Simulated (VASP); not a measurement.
# GaAg3 (Pm-3m) in VASP: notebook

GaAg3 is run at these levels: LDA, PBEsol+D3(BJ); tasks: single point.

All numbers are computed with VASP 6.6.1; they aren't measurements. Logs are shortened: lines on timing, memory, paths and dates and some standing lists are left out, and cuts for length are marked.

## Step 1: The cell of the first run

It takes space group Pm-3m (No. 221, cubic). Conventional cell: a = 3.979 Å, b = 3.979 Å, c = 3.979 Å, α = 90.00°, β = 90.00°, γ = 90.00°. Ga (site symmetry m-3m) has 12 Ag at 2.81 Å within 3.7 Å. Ag (site symmetry 4/mmm) has 4 Ga at 2.81 Å and 8 Ag at 2.81 Å within 3.7 Å.

## Step 2: Single point, LDA

INCAR

```
PREC = Accurate ; ENCUT = 520
EDIFF = 1E-7 ; ISMEAR = 1
SIGMA = 0.1 ; LREAL = F
LASPH = T ; NELM = 100
ALGO = Normal ; ISIF = 2
LWAVE = F ; LCHARG = T
GGA = CA ; LELF = T
LVHAR = T ; NBANDS = 31
```

KPOINTS

```
Automatic mesh
0
Gamma
  6 6 6
```

POSCAR

```
GaAg3
1.0
    3.9788596286      0.0000000000      0.0000000000
    0.0000000000      3.9788596286      0.0000000000
    0.0000000000      0.0000000000      3.9788596286
Ga Ag
1 3
Direct
    0.0000000000      0.0000000000      0.0000000000
    0.5000000000      0.0000000000      0.5000000000
    0.0000000000      0.5000000000      0.5000000000
    0.5000000000      0.5000000000      0.0000000000
```

Potentials or basis: VASP PAW LDA potentials, release 64 (Ga_d, Ag).

Started as:

```bash
> cat potpaw_LDA.64/Ga_d/POTCAR potpaw_LDA.64/Ag/POTCAR > POTCAR
> mpirun -np 1 vasp_std > vasp.out
```

OUTCAR:

```text
PREC = Accurate
   ENCUT = 520
   EDIFF = 1E-7
   ISMEAR = 1
   LREAL = F
   LASPH = T
   NELM = 100
   ISIF = 2
   GGA = CA

 ion  position               nearest neighbor table
   1  0.000  0.000  0.000-   2 2.81   3 2.81   4 2.81   2 2.81   3 2.81   3 2.81   4 2.81   3 2.81
                             2 2.81   4 2.81   2 2.81   4 2.81
   2  0.500  0.000  0.500-   1 2.81   3 2.81   4 2.81   1 2.81   4 2.81   3 2.81   4 2.81   4 2.81
                             1 2.81   3 2.81   1 2.81   3 2.81
   3  0.000  0.500  0.500-   1 2.81   2 2.81   4 2.81   1 2.81   4 2.81   1 2.81   2 2.81   1 2.81
                             2 2.81   4 2.81   4 2.81   2 2.81
   4  0.500  0.500  0.000-   1 2.81   2 2.81   3 2.81   2 2.81   3 2.81   1 2.81   2 2.81   2 2.81
                             1 2.81   3 2.81   3 2.81   1 2.81

  LATTYP: Found a simple cubic cell.
 ALAT       =     3.9788596286

  Lattice vectors:

 A1 = (   3.9788596286,   0.0000000000,   0.0000000000)
 A2 = (   0.0000000000,   3.9788596286,   0.0000000000)
 A3 = (   0.0000000000,   0.0000000000,   3.9788596286)

Analysis of symmetry for initial positions (statically):
=====================================================================
 Subroutine PRICEL returns:
 Original cell was already a primitive cell.

 Routine SETGRP: Setting up the symmetry group for a
 simple cubic supercell.

 Subroutine GETGRP returns: Found 48 space group operations
 (whereof 48 operations were pure point group operations)
 out of a pool of 48 trial point group operations.

The static configuration has the point symmetry O_h .

Analysis of symmetry for dynamics (positions and initial velocities):
=====================================================================
 Subroutine PRICEL returns:
 Original cell was already a primitive cell.

 Routine SETGRP: Setting up the symmetry group for a
 simple cubic supercell.

 Subroutine GETGRP returns: Found 48 space group operations
 (whereof 48 operations were pure point group operations)
 out of a pool of 48 trial point group operations.

The dynamic configuration has the point symmetry O_h .

 Subroutine INISYM returns: Found 48 space group operations
 (whereof 48 operations are pure point group operations),
 and found     1 'primitive' translations

----------------------------------------------------------------------------------------

                                     Primitive cell

  volume of cell :      62.9906

  direct lattice vectors                    reciprocal lattice vectors
     3.978859629  0.000000000  0.000000000     0.251328293  0.000000000  0.000000000
     0.000000000  3.978859629  0.000000000     0.000000000  0.251328293  0.000000000
     0.000000000  0.000000000  3.978859629     0.000000000  0.000000000  0.251328293

  length of vectors
     3.978859629  3.978859629  3.978859629     0.251328293  0.251328293  0.251328293

  position of ions in fractional coordinates (direct lattice)
     0.000000000  0.000000000  0.000000000
     0.500000000  0.000000000  0.500000000
     0.000000000  0.500000000  0.500000000
     0.500000000  0.500000000  0.000000000

  ion indices of the primitive-cell ions
   primitive index   ion index
                 1           1
                 2           2
                 3           3
                 4           4

----------------------------------------------------------------------------------------

 KPOINTS: Automatic mesh

Automatic generation of k-mesh.
 Grid dimensions read from file:
 generate k-points for:    6    6    6

 Generating k-lattice:

  Cartesian coordinates                     Fractional coordinates (reciprocal lattice)
     0.041888049  0.000000000  0.000000000     0.166666667  0.000000000  0.000000000
     0.000000000  0.041888049  0.000000000     0.000000000  0.166666667  0.000000000
     0.000000000  0.000000000  0.041888049     0.000000000  0.000000000  0.166666667

  Length of vectors
     0.041888049  0.041888049  0.041888049

  Shift w.r.t. Gamma in fractional coordinates (k-lattice)
     0.000000000  0.000000000  0.000000000

 Subroutine IBZKPT returns following result:
 ===========================================

 Found     20 irreducible k-points:

 Following reciprocal coordinates:
            Coordinates               Weight
  0.000000  0.000000  0.000000      1.000000
  0.166667  0.000000  0.000000      6.000000
  0.333333  0.000000  0.000000      6.000000
  0.500000  0.000000  0.000000      3.000000
  0.166667  0.166667  0.000000     12.000000
  0.333333  0.166667  0.000000     24.000000
[... 12 lines left out ...]
  0.500000  0.500000  0.333333      6.000000
  0.500000  0.500000  0.500000      1.000000
   k-points           NKPTS =     20   k-points in BZ     NKDIM =     20   number of bands    NBANDS=     31
   number of dos      NEDOS =    301   number of ions     NIONS =      4
   total plane-waves  NPLWV =  27000
   dimension x,y,z NGX =    30 NGY =   30 NGZ =   30
   dimension x,y,z NGXF=    60 NGYF=   60 NGZF=   60
   ions per type =               1   3
   NGX,Y,Z   is equivalent  to a cutoff of  12.53, 12.53, 12.53 a.u.
   NGXF,Y,Z  is equivalent  to a cutoff of  25.07, 25.07, 25.07 a.u.
 SYSTEM =  unknown system
   PREC   = accura    normal or accurate (medium, high low for compatibility)
   ISTART =      0    job   : 0-new  1-cont  2-samecut
   ICHARG =      2    charge: 1-file 2-atom 10-const
   ISPIN  =      1    spin polarized calculation?
   LNONCOLLINEAR =      F non collinear calculations
   LSORBIT =      F    spin-orbit coupling
   LASPH  =      T    aspherical Exc in radial PAW
   ENCUT  =  520.0 eV  38.22 Ry    6.18 a.u.   7.40  7.40  7.40*2*pi/ulx,y,z
   NELM   =    100;   NELMIN=  2; NELMDL= -5     # of ELM steps
   EDIFF  = 0.1E-06   stopping-criterion for ELM
   LREAL  =      F    real-space projection
   EDIFFG = 0.1E-05   stopping-criterion for IOM
   NSW    =      0    number of steps for IOM
   IBRION =     -1    ionic relax: 0-MD 1-quasi-New 2-CG
   NFREE  =      0    steps in history (QN), initial steepest desc. (CG)
   ISIF   =      2    stress and relaxation
   ISYM   =      2    0-nonsym 1-usesym 2-fastsym
   POTIM  = 0.5000    time-step for ionic-motion
   TEBEG  =    0.0;   TEEND  =   0.0 temperature during run
   PSTRESS=    0.0 pullay stress
   NELECT =      46.0000    total number of electrons
   NUPDOWN=      -1.0000    fix difference up-down
   EMIN   =  10.00;   EMAX   =-10.00  energy-range for DOS
   EFERMI =   0.00;   METHOD = LEGACY
   ISMEAR =     1;   SIGMA  =   0.10  broadening in eV -4-tet -1-fermi 0-gaus
   EFERMI_NEDOS =   21; number of points for ismear=-14 and -15
   IALGO  =     38    algorithm
   IMIX   =      4    mixing-type and parameters
     AMIX     =   0.40;   BMIX     =  1.00
     AMIX_MAG =   1.60;   BMIX_MAG =  1.00
  volume/ion in A,a.u.               =      15.75       106.27
  Fermi-wavevector in a.u.,A,eV,Ry     =   1.474242  2.785914 29.570765  2.173390
  Thomas-Fermi vector in A             =   2.589037
   LORBIT       =      0    0 simple, 1 ext, 2 COOP (PROOUT), +10 PAW based schemes
   GGA     = CA    functional components
   LHFCALC =     F    Hartree Fock is set to
   AEXX    =    0.0000 exact exchange contribution
   IVDW    =     0    specifies the selected vdW correction
   LEPSILON=     F    determine dielectric tensor
   LRPA    =     F    only Hartree local field effects (RPA)
 non-spin polarized calculation
 Methfessel and Paxton  Order N= 1 SIGMA  =   0.10
  energy-cutoff  :      520.00
  volume of cell :       62.99
 maximum number of plane-waves:      1743
 NGX is ok and might be reduce to    30
   NGX = 15   NGY = 15   NGZ = 15

 number of electron      45.9999985 magnetization

 Free energy of the ion-electron system (eV)
  ---------------------------------------------------
  ext. energy  EPLUGINS =         0.00000000
  ---------------------------------------------------
  free energy    TOTEN  =       -15.01421592 eV

  energy without entropy =      -15.01270032  energy(sigma->0) =      -15.01371072

 E-fermi :   9.0909     XC(G=0): -12.8768

 val. band max:        9.0313253768   @ k =   0.5000   0.3333   0.1667
 cond. band min:       9.1151208618   @ k =   0.3333   0.1667   0.0000
 fundamental gap:      0.0837954850
 Fermi energy:         9.0909407948

 k-point     1 :       0.0000    0.0000    0.0000
  band No.  band energies     occupation
      1      -6.3122      2.00000
      2      -6.3122      2.00000
      3      -6.2987      2.00000
      4      -6.2987      2.00000
      5      -6.2987      2.00000
      6      -1.1493      2.00000
[... 23 lines left out ...]
     30      17.1009      0.00000
     31      19.7188      0.00000

 k-point     2 :       0.1667    0.0000    0.0000
  band No.  band energies     occupation
      1      -6.3088      2.00000
      2      -6.3025      2.00000
      3      -6.2977      2.00000
      4      -6.2956      2.00000
      5      -6.2956      2.00000
      6      -0.8738      2.00000
[... 23 lines left out ...]
     30      17.0339      0.00000
     31      18.5988      0.00000

 k-point     3 :       0.3333    0.0000    0.0000
  band No.  band energies     occupation
      1      -6.3021      2.00000
      2      -6.2958      2.00000
      3      -6.2895      2.00000
      4      -6.2895      2.00000
      5      -6.2830      2.00000
      6      -0.1083      2.00000
[... 23 lines left out ...]
     30      16.9741      0.00000
     31      19.4516      0.00000

 k-point     4 :       0.5000    0.0000    0.0000
  band No.  band energies     occupation
      1      -6.2988      2.00000
      2      -6.2948      2.00000
      3      -6.2864      2.00000
      4      -6.2864      2.00000
      5      -6.2734      2.00000
      6       0.6260      2.00000
[... 499 lines left out ...]
     30      20.4340      0.00000
     31      21.6867      0.00000

 k-point    19 :       0.5000    0.5000    0.3333
  band No.  band energies     occupation
      1      -6.3116      2.00000
      2      -6.3060      2.00000
      3      -6.3060      2.00000
      4      -6.2649      2.00000
      5      -6.2567      2.00000
      6       0.5696      2.00000
[... 23 lines left out ...]
     30      22.3330      0.00000
     31      22.3330      0.00000

 k-point    20 :       0.5000    0.5000    0.5000
  band No.  band energies     occupation
      1      -6.3126      2.00000
      2      -6.3126      2.00000
      3      -6.3126      2.00000
      4      -6.2585      2.00000
      5      -6.2585      2.00000
      6       0.4240      2.00000
[... 23 lines left out ...]
     30      22.5758      0.00000
     31      22.5758      0.00000

------------------------ aborting loop because EDIFF is reached ----------------------------------------

  FORCE on cell =-STRESS in cart. coord.  units (eV):
  Direction    XX          YY          ZZ          XY          YZ          ZX
  --------------------------------------------------------------------------------------
  -------------------------------------------------------------------------------------
  Total        0.0779427      0.0779427      0.0779427     -0.0000000     -0.0000000      0.0000000
  in kB        1.9824870      1.9824870      1.9824870     -0.0000000     -0.0000000      0.0000000
  external PRESSURE =       1.9824870 kB  Pullay stress =       0.0000000 kB

 VOLUME and BASIS-vectors are now :
 -----------------------------------------------------------------------------
  energy-cutoff  :      520.00
  volume of cell :       62.99
      direct lattice vectors                 reciprocal lattice vectors
     3.978859629  0.000000000  0.000000000     0.251328293  0.000000000  0.000000000
     0.000000000  3.978859629  0.000000000     0.000000000  0.251328293  0.000000000
     0.000000000  0.000000000  3.978859629     0.000000000  0.000000000  0.251328293

 POSITION                                       TOTAL-FORCE (eV/Angst)
 -----------------------------------------------------------------------------------
      0.00000      0.00000      0.00000         0.000000      0.000000      0.000000
      1.98943      0.00000      1.98943         0.000000      0.000000      0.000000
      0.00000      1.98943      1.98943         0.000000      0.000000      0.000000
      1.98943      1.98943      0.00000         0.000000      0.000000      0.000000
 -----------------------------------------------------------------------------------
    total drift:                                0.000000      0.000000     -0.000000

  FREE ENERGIE OF THE ION-ELECTRON SYSTEM (eV)
  ---------------------------------------------------
  free  energy   TOTEN  =       -15.0142159224 eV

  energy  without entropy=      -15.0127003214  energy(sigma->0) =      -15.01371072
```

Run time: 19 s. Hardware: 1 thread of Intel Xeon 6975P-C (Granite Rapids), shared host; peak memory 0.16 GiB.

Results:

```
Free energy            : -15.0142 eV
Pressure               : 0.2 GPa
Band gap on the k mesh : zero (bands 23 and 24 overlap by 4.40 eV)
```

## Step 3: Single point, PBEsol+D3(BJ)

This run uses another cell than the first one, of 15.65 Å³/atom.

INCAR

```
SYSTEM = GaAg3
PREC = Accurate
ENCUT = 520
EDIFF = 1E-6
ISMEAR = 1
SIGMA = 0.1
LREAL = .FALSE.
LASPH = .TRUE.
NELM = 60
ALGO = Normal
ISIF = 2
LWAVE = .FALSE.
LCHARG = .FALSE.
GGA = PS
IVDW = 12
NBANDS = 31
```

KPOINTS

```
regular mesh
0
G
  6 6 6
  0 0 0
```

POSCAR

```
GaAg3
1.0
    3.9709499088      0.0000000000      0.0000000000
    0.0000000000      3.9709499088      0.0000000000
    0.0000000000      0.0000000000      3.9709499088
Ga Ag
1 3
Direct
    0.0000000000      0.0000000000      0.0000000000
    0.5000000000      0.0000000000      0.5000000000
    0.0000000000      0.5000000000      0.5000000000
    0.5000000000      0.5000000000      0.0000000000
```

Potentials or basis: VASP PAW PBE potentials, release 64 (Ga_d, Ag).

Started as:

```bash
> cat potpaw_PBE.64/Ga_d/POTCAR potpaw_PBE.64/Ag/POTCAR > POTCAR
> mpirun -np 1 vasp_std > vasp.out
```

It took 19 s on 1 thread of Intel Xeon 6975P-C (Granite Rapids), shared host; peak memory 0.19 GiB.

It converged, with:

```yaml
Free_energy: -15.4281 eV
Pressure: -0.2 GPa
Band_gap_on_the_k_mesh: zero (bands 23 and 24 overlap by 4.52 eV)
Dispersion_energy_per_atom: -0.531 eV
```

Levels at points of the mesh, in eV from the Fermi level:
```
           k point  band 19  band 20  band 21  band 22  band 23  band 24  band 25  band 26  band 27  band 28
(0.00, 0.00, 0.00)    -3.15    -3.15    -3.15    -0.53    -0.53    -0.53     2.48     5.49     5.49     8.09
(0.50, 0.00, 0.00)    -4.54    -4.37    -3.88    -3.15     2.88     3.16     3.16     4.61     4.61     5.97
(0.50, 0.50, 0.00)    -4.38    -4.32    -3.39    -2.82    -1.52    -1.52     5.10     5.28     7.39     7.39
(0.50, 0.50, 0.50)    -3.42    -3.42    -2.73    -2.73    -2.73    -1.01    -0.92     2.54     2.54     2.54
```

Caveat: the PAW data sets were made with another functional, which shifts forces and pressure a little.

The gap in the log of VASP goes by the Fermi energy; the results here count the filled bands.